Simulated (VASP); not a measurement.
# MnSe (I-4m2) in VASP: further runs, part 2 of 2

VASP 6.6.1. The steps go on from the part before.

### Step 3. Single point, r2SCAN, collinear spin, ferromagnetic start (strain -0.080 along x and y, +0.040 along z)

The input, POSCAR:

```
MnSe
1.0
    0.0000000000      2.6772000000      3.0264000000
    2.6772000000      0.0000000000      3.0264000000
    2.6772000000      2.6772000000      0.0000000000
Mn Se
1 1
Direct
    0.0000000000      0.0000000000      0.0000000000
    0.7500000000      0.7500000000      0.7500000000
```

The input, INCAR.step1:

```
PREC     = Accurate       # precision mode
ENCUT    = 520            # plane-wave cutoff, eV
ISMEAR   = 0              # smearing method
SIGMA    = 0.05           # smearing width, eV
LREAL    = F              # projectors in reciprocal space
LASPH    = T              # aspherical terms in the spheres
NELM     = 150            # most SCF steps
ISPIN    = 2              # spin polarisation
MAGMOM   = 4.8 0          # initial moments
LMAXMIX  = 4              # l up to which the mixer works
NBANDS   = 20             # bands
GGA      = PE             # functional
ALGO     = Normal         # electronic algorithm
EDIFF    = 1E-4           # SCF threshold, eV
LWAVE    = T              # write WAVECAR
LCHARG   = F              # write CHGCAR
```

The input, INCAR.step2:

```
PREC     = Accurate       # precision mode
ENCUT    = 520            # plane-wave cutoff, eV
EDIFF    = 1E-6           # SCF threshold, eV
ISMEAR   = 0              # smearing method
SIGMA    = 0.05           # smearing width, eV
LREAL    = F              # projectors in reciprocal space
LASPH    = T              # aspherical terms in the spheres
NELM     = 150            # most SCF steps
ALGO     = Normal         # electronic algorithm
ISIF     = 2              # what is computed and relaxed
LWAVE    = F              # write WAVECAR
LCHARG   = F              # write CHGCAR
ISPIN    = 2              # spin polarisation
MAGMOM   = 4.8 0          # initial moments
LORBIT   = 11             # projections on sites
LMAXMIX  = 4              # l up to which the mixer works
METAGGA  = R2SCAN         # meta-GGA
LMIXTAU  = T            
NBANDS   = 20             # bands
ISTART   = 1
```

The input, KPOINTS:

```
Automatic mesh
0
Gamma
  10 10 10
```

Potentials or basis: VASP PAW PBE potentials, release 64 (Mn_pv, Se).

Launch:

```
> cat potpaw_PBE.64/Mn_pv/POTCAR potpaw_PBE.64/Se/POTCAR > POTCAR
> cp INCAR.step1 INCAR
> mpirun -np 1 vasp_std > vasp.out
> cp INCAR.step2 INCAR
> mpirun -np 1 vasp_std > vasp.out
```

OUTCAR:

```text
PREC = Accurate
   ENCUT = 520
   EDIFF = 1E-6
   ISMEAR = 0
   LREAL = F
   LASPH = T
   NELM = 150
   ISIF = 2
   ISPIN = 2
   LORBIT = 11
   METAGGA = R2SCAN
   ISTART = 1

 ion  position               nearest neighbor table
   1  0.000  0.000  0.000-   2 2.42   2 2.42   2 2.42   2 2.42
   2  0.750  0.750  0.750-   1 2.42   1 2.42   1 2.42   1 2.42

  LATTYP: Found a body centered tetragonal cell.
 ALAT       =     3.7861325492
 C/A-ratio  =     1.5986762009

  Lattice vectors:

 A1 = (  -2.6772000000,   0.0000000000,   3.0264000000)
 A2 = (   2.6772000000,   0.0000000000,   3.0264000000)
 A3 = (   0.0000000000,   2.6772000000,  -3.0264000000)

Analysis of symmetry for initial positions (statically):
=====================================================================
 Subroutine PRICEL returns:
 Original cell was already a primitive cell.

 Routine SETGRP: Setting up the symmetry group for a
 body centered tetragonal supercell.

 Subroutine GETGRP returns: Found  8 space group operations
 (whereof  8 operations were pure point group operations)
 out of a pool of 16 trial point group operations.

The static configuration has the point symmetry D_2d.

Analysis of symmetry for dynamics (positions and initial velocities):
=====================================================================
 Subroutine PRICEL returns:
 Original cell was already a primitive cell.

 Routine SETGRP: Setting up the symmetry group for a
 body centered tetragonal supercell.

 Subroutine GETGRP returns: Found  8 space group operations
 (whereof  8 operations were pure point group operations)
 out of a pool of 16 trial point group operations.

The dynamic configuration has the point symmetry D_2d.

Analysis of structural, dynamic, and magnetic symmetry:
=====================================================================
 Subroutine PRICEL returns:
 Original cell was already a primitive cell.

[... 149 lines left out ...]
  ext. energy  EPLUGINS =         0.00000000
  ---------------------------------------------------
  free energy    TOTEN  =       -30.54601665 eV

  energy without entropy =      -30.54554308  energy(sigma->0) =      -30.54577986

 E-fermi :   5.0846     XC(G=0): -10.2696

 val. band max:        5.0834708042   @ k =   0.1000   0.1000   0.0000
 cond. band min:       5.0939076991   @ k =   0.5000   0.0000   0.5000
 fundamental gap:      0.0104368949
 Fermi energy:         5.0846318180

 spin component 1

 k-point     1 :       0.0000    0.0000    0.0000
  band No.  band energies     occupation
      1     -48.4230      1.00000
      2     -48.4228      1.00000
      3     -48.3859      1.00000
      4     -10.3281      1.00000
      5      -0.7829      1.00000
      6      -0.5907      1.00000
[... 541 lines left out ...]
     19      20.0896      0.00000
     20      21.0946      0.00000

 [... further k-points ...]

 spin component 2

 k-point     1 :       0.0000    0.0000    0.0000
  band No.  band energies     occupation
      1     -42.3747      1.00000
      2     -42.3742      1.00000
      3     -42.3496      1.00000
      4     -10.0085      1.00000
      5       1.2936      1.00000
      6       1.6378      1.00000
[... 541 lines left out ...]
     19      21.2459      0.00000
     20      22.1356      0.00000

 [... further k-points ...]

------------------------ aborting loop because EDIFF is reached ----------------------------------------

  FORCE on cell =-STRESS in cart. coord.  units (eV):
  Direction    XX          YY          ZZ          XY          YZ          ZX
  --------------------------------------------------------------------------------------
  -------------------------------------------------------------------------------------
  Total        3.7602340      3.7602340      3.5249361      0.0000000      0.0000000      0.0000000
  in kB      138.8697012    138.8697012    130.1798817      0.0000000      0.0000000      0.0000000
  external PRESSURE =     135.9730947 kB  Pullay stress =       0.0000000 kB

 VOLUME and BASIS-vectors are now :
 -----------------------------------------------------------------------------
  energy-cutoff  :      520.00
  volume of cell :       43.38
      direct lattice vectors                 reciprocal lattice vectors
     0.000000000  2.677200000  3.026400000    -0.186762289  0.186762289  0.165212794
     2.677200000  0.000000000  3.026400000     0.186762289 -0.186762289  0.165212794
     2.677200000  2.677200000  0.000000000     0.186762289  0.186762289 -0.165212794

 POSITION                                       TOTAL-FORCE (eV/Angst)
 -----------------------------------------------------------------------------------
      0.00000      0.00000      0.00000         0.000000      0.000000      0.000000
      4.01580      4.01580      4.53960        -0.000000     -0.000000     -0.000000
 -----------------------------------------------------------------------------------
    total drift:                               -0.000401     -0.000401     -0.000006

  FREE ENERGIE OF THE ION-ELECTRON SYSTEM (eV)
  ---------------------------------------------------
  free  energy   TOTEN  =       -30.5460166483 eV

  energy  without entropy=      -30.5455430768  energy(sigma->0) =      -30.54577986

 total charge

# of ion       s       p       d       tot
------------------------------------------
    1        0.308   6.258   4.920  11.486
    2        1.429   2.602   0.041   4.072
--------------------------------------------------
tot          1.737   8.860   4.961  15.558

 magnetization (x)

# of ion       s       p       d       tot
------------------------------------------
    1        0.055   0.081   4.260   4.397
    2        0.012   0.060   0.029   0.101
--------------------------------------------------
tot          0.068   0.141   4.289   4.498
```

It took 10 min on 1 thread of Oxide Virtual Turin-like, shared host; peak memory 0.25 GiB.

Results:

| Item | Value |
| --- | --- |
| Free energy | -30.5460 eV |
| Pressure | 13.6 GPa |
| Band gap on the k mesh | zero (filled and empty bands overlap) |
| Net moment | 4.96 μB per cell |
| Site moments | Mn +4.40; Se +0.10 μB |
| Valence electrons inside the program's atomic spheres | Mn 11.49; Se 4.07 |

Caveat: the cell differs from its parent crystal (strain -0.080 along x and y, +0.040 along z); the PAW data sets were made with another functional, which shifts forces and pressure a little; a cell with one magnetic atom can't hold antiferromagnetic order, which such compounds often take; semilocal functionals often make such compounds metallic where correlation or magnetic order opens a gap, which also shifts bond lengths.

### Step 4. Single point, r2SCAN, collinear spin, ferromagnetic start (strain +0.080 along x and y, +0.000 along z)

The input, POSCAR:

```
MnSe
1.0
    0.0000000000      3.1428000000      2.9100000000
    3.1428000000      0.0000000000      2.9100000000
    3.1428000000      3.1428000000      0.0000000000
Mn Se
1 1
Direct
    0.0000000000      0.0000000000      0.0000000000
    0.7500000000      0.7500000000      0.7500000000
```

The input, INCAR.step1:

```
ALGO = Normal
EDIFF = 1E-4
ENCUT = 520
GGA = PE
ISMEAR = 0
ISPIN = 2
LASPH = True
LCHARG = False
LMAXMIX = 4
LREAL = False
LWAVE = True
MAGMOM = 4.8 0
NBANDS = 20
NELM = 150
PREC = Accurate
SIGMA = 0.05
```

The input, INCAR.step2:

```
ALGO = Normal
EDIFF = 1E-6
ENCUT = 520
ISIF = 2
ISMEAR = 0
ISPIN = 2
ISTART = 1
LASPH = True
LCHARG = False
LMAXMIX = 4
LMIXTAU = True
LORBIT = 11
LREAL = False
LWAVE = False
MAGMOM = 4.8 0
METAGGA = R2SCAN
NBANDS = 20
NELM = 150
PREC = Accurate
SIGMA = 0.05
```

The input, KPOINTS:

```
k-points
0
Gamma
  10 10 10
```

Potentials or basis: VASP PAW PBE potentials, release 64 (Mn_pv, Se).

Launch:

```
> cat potpaw_PBE.64/Mn_pv/POTCAR potpaw_PBE.64/Se/POTCAR > POTCAR
> cp INCAR.step1 INCAR
> mpirun -np 1 vasp_std > vasp.out
> cp INCAR.step2 INCAR
> mpirun -np 1 vasp_std > vasp.out
```

OUTCAR:

```text
EDIFF = 1E-6
   ENCUT = 520
   ISIF = 2
   ISMEAR = 0
   ISPIN = 2
   ISTART = 1
   LASPH = True
   LORBIT = 11
   LREAL = False
   METAGGA = R2SCAN
   NELM = 150
   PREC = Accurate

 ion  position               nearest neighbor table
   1  0.000  0.000  0.000-   2 2.66   2 2.66   2 2.66   2 2.66
   2  0.750  0.750  0.750-   1 2.66   1 2.66   1 2.66   1 2.66

  LATTYP: Found a body centered tetragonal cell.
 ALAT       =     4.4445903838
 C/A-ratio  =     1.3094570022

  Lattice vectors:

[... 1318 lines left out ...]
  in kB      -50.9541059    -50.9541059    -35.9831479      0.0000000      0.0000000      0.0000000
  external PRESSURE =     -45.9637866 kB  Pullay stress =       0.0000000 kB

 VOLUME and BASIS-vectors are now :
 -----------------------------------------------------------------------------
  energy-cutoff  :      520.00
  volume of cell :       57.49
      direct lattice vectors                 reciprocal lattice vectors
     0.000000000  3.142800000  2.910000000    -0.159093802  0.159093802  0.171821306
     3.142800000  0.000000000  2.910000000     0.159093802 -0.159093802  0.171821306
     3.142800000  3.142800000  0.000000000     0.159093802  0.159093802 -0.171821306

 POSITION                                       TOTAL-FORCE (eV/Angst)
 -----------------------------------------------------------------------------------
      0.00000      0.00000      0.00000        -0.000000     -0.000000     -0.000000
      4.71420      4.71420      4.36500         0.000000      0.000000      0.000000
 -----------------------------------------------------------------------------------
    total drift:                               -0.000190     -0.000190      0.000667

  FREE ENERGIE OF THE ION-ELECTRON SYSTEM (eV)
  ---------------------------------------------------
  free  energy   TOTEN  =       -30.7862957994 eV

  energy  without entropy=      -30.7862957994  energy(sigma->0) =      -30.78629580

 total charge

# of ion       s       p       d       tot
------------------------------------------
    1        0.248   6.152   4.840  11.239
    2        1.428   2.465   0.017   3.910
--------------------------------------------------
tot          1.676   8.617   4.857  15.150

 magnetization (x)

# of ion       s       p       d       tot
------------------------------------------
    1        0.055   0.049   4.428   4.531
    2        0.012   0.021   0.011   0.043
--------------------------------------------------
tot          0.066   0.069   4.438   4.574
```

OUTCAR.step1:

```text
EDIFF = 1E-4
   ENCUT = 520
   GGA = PE
   ISMEAR = 0
   ISPIN = 2
[... 1346 lines left out ...]
 -----------------------------------------------------------------------------------
      0.00000      0.00000      0.00000        -0.000000     -0.000000      0.000000
      4.71420      4.71420      4.36500         0.000000      0.000000     -0.000000
 -----------------------------------------------------------------------------------
    total drift:                                0.000000      0.000000     -0.000001

  FREE ENERGIE OF THE ION-ELECTRON SYSTEM (eV)
  ---------------------------------------------------
  free  energy   TOTEN  =       -13.1154289177 eV

  energy  without entropy=      -13.1154284583  energy(sigma->0) =      -13.11542869
```

OSZICAR.step1:

```text
N       E                     dE             d eps       ncg     rms          rms(c)
DAV:   1     0.134574705599E+03    0.13457E+03   -0.10076E+04  8712   0.877E+02
DAV:   2    -0.677040217469E+01   -0.14135E+03   -0.13278E+03  8484   0.247E+02
DAV:   3    -0.140897640530E+02   -0.73194E+01   -0.72487E+01  9540   0.614E+01
DAV:   4    -0.141808644423E+02   -0.91100E-01   -0.91063E-01  9220   0.703E+00
DAV:   5    -0.141822046423E+02   -0.13402E-02   -0.13402E-02  9180   0.889E-01    0.802E+00
DAV:   6    -0.130493564887E+02    0.11328E+01   -0.42228E+00  9068   0.230E+01    0.790E+00
DAV:   7    -0.131052924382E+02   -0.55936E-01   -0.53729E-01  8884   0.672E+00    0.468E+00
DAV:   8    -0.131164359574E+02   -0.11144E-01   -0.35363E-02  9164   0.165E+00    0.224E+00
DAV:   9    -0.131144088817E+02    0.20271E-02   -0.10538E-02  8464   0.944E-01    0.268E-01
DAV:  10    -0.131150475190E+02   -0.63864E-03   -0.17994E-03  8928   0.281E-01    0.147E-01
DAV:  11    -0.131153185896E+02   -0.27107E-03   -0.18843E-04  9156   0.109E-01    0.699E-02
DAV:  12    -0.131154213566E+02   -0.10277E-03   -0.12345E-04  8576   0.612E-02    0.397E-02
DAV:  13    -0.131154289177E+02   -0.75610E-05   -0.21718E-05  5612   0.325E-02
   1 F= -.13115429E+02 E0= -.13115429E+02  d E =-.459370E-06  mag=     5.0000
```

Wall time 36 min (1 thread of Oxide Virtual Turin-like, shared host); peak memory 0.32 GiB.

Results:

| Item | Value |
| --- | --- |
| Free energy | -30.7863 eV |
| Pressure | -4.6 GPa |
| Band gap on the k mesh | 0.68 eV |
| Net moment | 5.00 μB per cell |
| Site moments | Mn +4.53; Se +0.04 μB |
| Valence electrons inside the program's atomic spheres | Mn 11.24; Se 3.91 |

Caveat: the cell differs from its parent crystal (strain +0.080 along x and y, +0.000 along z); the PAW data sets were made with another functional, which shifts forces and pressure a little; a cell with one magnetic atom can't hold antiferromagnetic order, which such compounds often take.

### Step 5. The runs side by side

| cell | gap on the mesh (eV) | pressure (GPa) | moment (μB) |
| --- | --- | --- | --- |
| a = 3.869, b = 3.869, c = 3.951 Å, angles 59.3, 59.3, 61.4°, 2 atoms | none | 17.5 | 4.87 |
| a = 4.041, b = 4.041, c = 3.786 Å, angles 62.1, 62.1, 55.9°, 2 atoms | none | 13.6 | 4.96 |
| a = 4.283, b = 4.283, c = 4.445 Å, angles 58.7, 58.7, 62.5°, 2 atoms | 0.68 | -4.6 | 5.00 |

Alike in all rows: task single point; level r2SCAN; potentials or basis VASP PAW PBE potentials, release 64 (Mn_pv, Se); spin collinear, ferromagnetic start; k mesh 10 × 10 × 10; cutoff (eV) 520; smearing gaussian 0.05 eV.

Caveats: the PAW data sets were made with another functional, which shifts forces and pressure a little; a cell with one magnetic atom can't hold antiferromagnetic order, which such compounds often take; semilocal functionals often make such compounds metallic where correlation or magnetic order opens a gap, which also shifts bond lengths (at least some runs).

Absolute energies hang on the potentials; compare differences alone.
